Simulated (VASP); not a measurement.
# TeAs (Cm) in VASP: single point with PBEsol

Aim: the single point of TeAs with PBEsol.

Program: VASP 6.6.1. These are calculated values, not measurements. Logs are shortened: lines on timing, memory, paths and dates and some standing lists are left out, and cuts for length are marked.

### 1 The cell of the first run

It takes space group Cm (No. 8, monoclinic). Conventional cell: a = 5.935 Å, b = 5.935 Å, c = 4.197 Å, α = 90.00°, β = 135.00°, γ = 90.00°. Within 3.4 Å of Te (site symmetry m) lie 5 As at 2.39 to 3.32 Å. As (site symmetry m) has 5 Te at 2.39 to 3.32 Å within 3.4 Å.

### 2 Single point, PBEsol (atom 2 (As) moved by (-0.600, -0.300) A along y and z)

INCAR reads:

```
PREC     = Accurate       # precision mode
ENCUT    = 500            # plane-wave cutoff, eV
EDIFF    = 1E-6           # SCF threshold, eV
ISMEAR   = 0              # smearing method
SIGMA    = 0.15           # smearing width, eV
LREAL    = F              # projectors in reciprocal space
LASPH    = T              # aspherical terms in the spheres
NELM     = 120            # most SCF steps
ALGO     = Normal         # electronic algorithm
ISIF     = 2              # what is computed and relaxed
LWAVE    = F              # write WAVECAR
LCHARG   = F              # write CHGCAR
GGA      = PS             # functional
NBANDS   = 12             # bands
GGA_COMPAT= F
```

KPOINTS reads:

```
Automatic mesh
0
Gamma
  14 14 14
```

POSCAR reads:

```
TeAs
1.0
    0.0000000000      2.9676670000      2.9676670000
    2.9676670000      0.0000000000      2.9676670000
    2.9676670000      2.9676670000      0.0000000000
Te As
1 1
Direct
    0.5000000000      0.5000000000      0.5000000000
   -0.1516342635      0.0505447545     -0.0505447545
```

Potentials or basis: VASP PAW PBE potentials, release 64 (Te, As).

Launch:

```bash
$ cat potpaw_PBE.64/Te/POTCAR potpaw_PBE.64/As/POTCAR > POTCAR
$ mpirun -np 1 vasp_std > vasp.out
```

OUTCAR:

```text
PREC = Accurate
   ENCUT = 500
   EDIFF = 1E-6
   ISMEAR = 0
   LREAL = F
   LASPH = T
   NELM = 120
   ISIF = 2
   GGA = PS

 ion  position               nearest neighbor table
   1  0.500  0.500  0.500-   2 2.39   2 2.73   2 3.04   2 3.04
   2  0.848  0.051  0.949-   1 2.39   1 2.73   1 3.04   1 3.04

  LATTYP: Found a face centered cubic cell.
 ALAT       =     5.9353340000

  Lattice vectors:

 A1 = (   0.0000000000,   2.9676670000,   2.9676670000)
 A2 = (   2.9676670000,   0.0000000000,   2.9676670000)
 A3 = (   2.9676670000,   2.9676670000,   0.0000000000)

Analysis of symmetry for initial positions (statically):
=====================================================================
 Subroutine PRICEL returns:
 Original cell was already a primitive cell.

 Routine SETGRP: Setting up the symmetry group for a
 face centered cubic supercell.

 Subroutine GETGRP returns: Found  2 space group operations
 (whereof  2 operations were pure point group operations)
 out of a pool of 48 trial point group operations.

The static configuration has the point symmetry C_1h.

Analysis of symmetry for dynamics (positions and initial velocities):
=====================================================================
 Subroutine PRICEL returns:
 Original cell was already a primitive cell.

 Routine SETGRP: Setting up the symmetry group for a
 face centered cubic supercell.

 Subroutine GETGRP returns: Found  2 space group operations
 (whereof  2 operations were pure point group operations)
 out of a pool of 48 trial point group operations.

The dynamic configuration has the point symmetry C_1h.

 Subroutine INISYM returns: Found  2 space group operations
 (whereof  2 operations are pure point group operations),
 and found     1 'primitive' translations

----------------------------------------------------------------------------------------

                                     Primitive cell

  volume of cell :      52.2728

  direct lattice vectors                    reciprocal lattice vectors
     0.000000000  2.967667000  2.967667000    -0.168482515  0.168482515  0.168482515
     2.967667000  0.000000000  2.967667000     0.168482515 -0.168482515  0.168482515
     2.967667000  2.967667000  0.000000000     0.168482515  0.168482515 -0.168482515

  length of vectors
     4.196914920  4.196914920  4.196914920     0.291820276  0.291820276  0.291820276

  position of ions in fractional coordinates (direct lattice)
     0.500000000  0.500000000  0.500000000
     0.848365736  0.050544755  0.949455245

  ion indices of the primitive-cell ions
   primitive index   ion index
                 1           1
                 2           2

----------------------------------------------------------------------------------------

 KPOINTS: Automatic mesh

Automatic generation of k-mesh.
 Grid dimensions read from file:
 generate k-points for:   14   14   14

 Generating k-lattice:

  Cartesian coordinates                     Fractional coordinates (reciprocal lattice)
    -0.012034465  0.012034465  0.012034465     0.071428571  0.000000000  0.000000000
     0.012034465 -0.012034465  0.012034465     0.000000000  0.071428571  0.000000000
     0.012034465  0.012034465 -0.012034465     0.000000000  0.000000000  0.071428571

  Length of vectors
     0.020844305  0.020844305  0.020844305

  Shift w.r.t. Gamma in fractional coordinates (k-lattice)
     0.000000000  0.000000000  0.000000000

 Subroutine IBZKPT returns following result:
 ===========================================

 Found    744 irreducible k-points:

 Following reciprocal coordinates:
            Coordinates               Weight
  0.000000  0.000000  0.000000      1.000000
  0.071429  0.000000  0.000000      4.000000
  0.000000  0.071429  0.000000      4.000000
  0.142857  0.000000  0.000000      4.000000
  0.000000  0.142857  0.000000      4.000000
  0.214286  0.000000  0.000000      4.000000
[... 16 lines left out ...]
  0.142857  0.071429  0.142857      4.000000
  0.071429 -0.071429 -0.071429      4.000000
 [... further k-points ...]
   k-points           NKPTS =    744   k-points in BZ     NKDIM =    744   number of bands    NBANDS=     12
   number of dos      NEDOS =    301   number of ions     NIONS =      2
   total plane-waves  NPLWV =  32768
   dimension x,y,z NGX =    32 NGY =   32 NGZ =   32
   dimension x,y,z NGXF=    64 NGYF=   64 NGZF=   64
   ions per type =               1   1
   NGX,Y,Z   is equivalent  to a cutoff of  12.68, 12.68, 12.68 a.u.
   NGXF,Y,Z  is equivalent  to a cutoff of  25.35, 25.35, 25.35 a.u.
 SYSTEM =  unknown system
   PREC   = accura    normal or accurate (medium, high low for compatibility)
   ISTART =      0    job   : 0-new  1-cont  2-samecut
   ICHARG =      2    charge: 1-file 2-atom 10-const
   ISPIN  =      1    spin polarized calculation?
   LNONCOLLINEAR =      F non collinear calculations
   LSORBIT =      F    spin-orbit coupling
   LASPH  =      T    aspherical Exc in radial PAW
   ENCUT  =  500.0 eV  36.75 Ry    6.06 a.u.   7.65  7.65  7.65*2*pi/ulx,y,z
   NELM   =    120;   NELMIN=  2; NELMDL= -5     # of ELM steps
   EDIFF  = 0.1E-05   stopping-criterion for ELM
   LREAL  =      F    real-space projection
   EDIFFG = 0.1E-04   stopping-criterion for IOM
   NSW    =      0    number of steps for IOM
   IBRION =     -1    ionic relax: 0-MD 1-quasi-New 2-CG
   NFREE  =      0    steps in history (QN), initial steepest desc. (CG)
   ISIF   =      2    stress and relaxation
   ISYM   =      2    0-nonsym 1-usesym 2-fastsym
   POTIM  = 0.5000    time-step for ionic-motion
   TEBEG  =    0.0;   TEEND  =   0.0 temperature during run
   PSTRESS=    0.0 pullay stress
   NELECT =      11.0000    total number of electrons
   NUPDOWN=      -1.0000    fix difference up-down
   EMIN   =  10.00;   EMAX   =-10.00  energy-range for DOS
   EFERMI =   0.00;   METHOD = LEGACY
   ISMEAR =     0;   SIGMA  =   0.15  broadening in eV -4-tet -1-fermi 0-gaus
   EFERMI_NEDOS =   21; number of points for ismear=-14 and -15
   IALGO  =     38    algorithm
   IMIX   =      4    mixing-type and parameters
     AMIX     =   0.40;   BMIX     =  1.00
     AMIX_MAG =   1.60;   BMIX_MAG =  1.00
  volume/ion in A,a.u.               =      26.14       176.38
  Fermi-wavevector in a.u.,A,eV,Ry     =   0.973749  1.840120 12.900881  0.948188
  Thomas-Fermi vector in A             =   2.104154
   LORBIT       =      0    0 simple, 1 ext, 2 COOP (PROOUT), +10 PAW based schemes
   GGA     = PS    functional components
   LHFCALC =     F    Hartree Fock is set to
   AEXX    =    0.0000 exact exchange contribution
   IVDW    =     0    specifies the selected vdW correction
   LEPSILON=     F    determine dielectric tensor
   LRPA    =     F    only Hartree local field effects (RPA)
 non-spin polarized calculation
 Gauss-broadening in eV      SIGMA  =   0.15
  energy-cutoff  :      500.00
  volume of cell :       52.27
 maximum number of plane-waves:      1363
   NGX = 15   NGY = 15   NGZ = 15

 number of electron      10.9999999 magnetization

 Free energy of the ion-electron system (eV)
  ---------------------------------------------------
  ext. energy  EPLUGINS =         0.00000000
  ---------------------------------------------------
  free energy    TOTEN  =        -7.77899378 eV

  energy without entropy =       -7.76161544  energy(sigma->0) =       -7.77030461

 E-fermi :   6.6058     XC(G=0):  -9.8294

 val. band max:        6.6054131363   @ k =  -0.4286   0.5000   0.0714
 cond. band min:       6.6061448260   @ k =   0.3571   0.4286   0.1429
 fundamental gap:      0.0007316897
 Fermi energy:         6.6057732309

 k-point     1 :       0.0000    0.0000    0.0000
  band No.  band energies     occupation
      1      -8.5198      2.00000
      2      -0.3275      2.00000
      3       2.3374      2.00000
      4       4.2418      2.00000
      5       4.3832      2.00000
      6       6.6567      0.63145
      7       6.7655      0.13211
      8       9.6367      0.00000
      9      11.2370      0.00000
     10      12.8901      0.00000
     11      12.9865      0.00000
     12      13.4499      0.00000

 k-point     2 :       0.0714    0.0000    0.0000
  band No.  band energies     occupation
      1      -8.4735      2.00000
      2      -0.5021      2.00000
      3       2.3394      2.00000
      4       4.2120      2.00000
      5       4.3718      2.00000
      6       6.6711      0.53825
      7       6.7676      0.12719
      8       9.4574      0.00000
      9      11.3175      0.00000
     10      12.3002      0.00000
     11      12.6161      0.00000
     12      13.7643      0.00000

 k-point     3 :       0.0000    0.0714    0.0000
  band No.  band energies     occupation
      1      -8.4650      2.00000
      2      -0.6093      2.00000
      3       2.4579      2.00000
      4       4.1833      2.00000
      5       4.3960      2.00000
      6       6.6636      0.58553
      7       6.8514      0.02058
      8       9.4421      0.00000
      9      11.2024      0.00000
     10      12.4102      0.00000
     11      12.6110      0.00000
     12      13.7718      0.00000
[... 286 lines left out ...]
 k-point    23 :       0.1429    0.0714    0.1429
  band No.  band energies     occupation
      1      -8.3380      2.00000
      2      -1.0580      2.00000
      3       2.6858      2.00000
      4       3.9016      2.00000
      5       4.1330      2.00000
      6       6.9481      0.00125
      7       7.1543      0.00000
      8       8.6081      0.00000
      9      10.9046      0.00000
     10      12.5183      0.00000
     11      12.9417      0.00000
     12      14.1439      0.00000

 k-point    24 :       0.0714   -0.0714   -0.0714
  band No.  band energies     occupation
      1      -8.3492      2.00000
      2      -0.8752      2.00000
      3       2.1382      2.00000
      4       3.8221      2.00000
      5       5.0148      2.00000
      6       6.2846      1.99754
      7       6.7385      0.21094
      8       9.5705      0.00000
      9      11.6318      0.00000
     10      11.8859      0.00000
     11      12.2321      0.00000
     12      14.0950      0.00000

 [... further k-points ...]
[... 5 lines left out ...]
  --------------------------------------------------------------------------------------
  -------------------------------------------------------------------------------------
  Total        0.9712210      4.9735056      2.0096178      0.0000000     -1.2689711      0.0000000
  in kB       29.7682403    152.4395647     61.5954398      0.0000000    -38.8943762      0.0000000
  external PRESSURE =      81.2677483 kB  Pullay stress =       0.0000000 kB

 VOLUME and BASIS-vectors are now :
 -----------------------------------------------------------------------------
  energy-cutoff  :      500.00
  volume of cell :       52.27
      direct lattice vectors                 reciprocal lattice vectors
     0.000000000  2.967667000  2.967667000    -0.168482515  0.168482515  0.168482515
     2.967667000  0.000000000  2.967667000     0.168482515 -0.168482515  0.168482515
     2.967667000  2.967667000  0.000000000     0.168482515  0.168482515 -0.168482515

 POSITION                                       TOTAL-FORCE (eV/Angst)
 -----------------------------------------------------------------------------------
      2.96767      2.96767      2.96767         0.000000     -2.414202     -0.248423
      2.96767      5.33533      2.66767         0.000000      2.414202      0.248423
 -----------------------------------------------------------------------------------
    total drift:                                0.000001      0.000073      0.000041

  FREE ENERGIE OF THE ION-ELECTRON SYSTEM (eV)
  ---------------------------------------------------
  free  energy   TOTEN  =        -7.7789937836 eV

  energy  without entropy=       -7.7616154413  energy(sigma->0) =       -7.77030461
```

Wall time 7.5 min (1 thread of Intel Xeon 8259CL, shared host); peak memory 0.58 GiB.

Results:

```yaml
Free_energy: -7.7790 eV
Pressure: 8.1 GPa
Largest_force: 2.427 eV/Å
Band_gap_on_the_k_mesh: zero (an odd number of electrons rules out a gap without spin polarisation)
```

Forces in eV/Å, atoms in the order of the input:
```
Te   0.000 -2.414 -0.248
As   0.000  2.414  0.248
```

Stress tensor (GPa, compression positive):
```
 2.98  0.00  0.00
 0.00 15.24 -3.89
 0.00 -3.89  6.16
```

Caveat: the cell differs from its parent crystal (atom 2 (As) moved by (-0.600, -0.300) A along y and z); the cell stands under pressure; the PAW data sets were made with another functional, which shifts forces and pressure a little; spin-orbit coupling is left out, which moves the levels of the heavy elements.
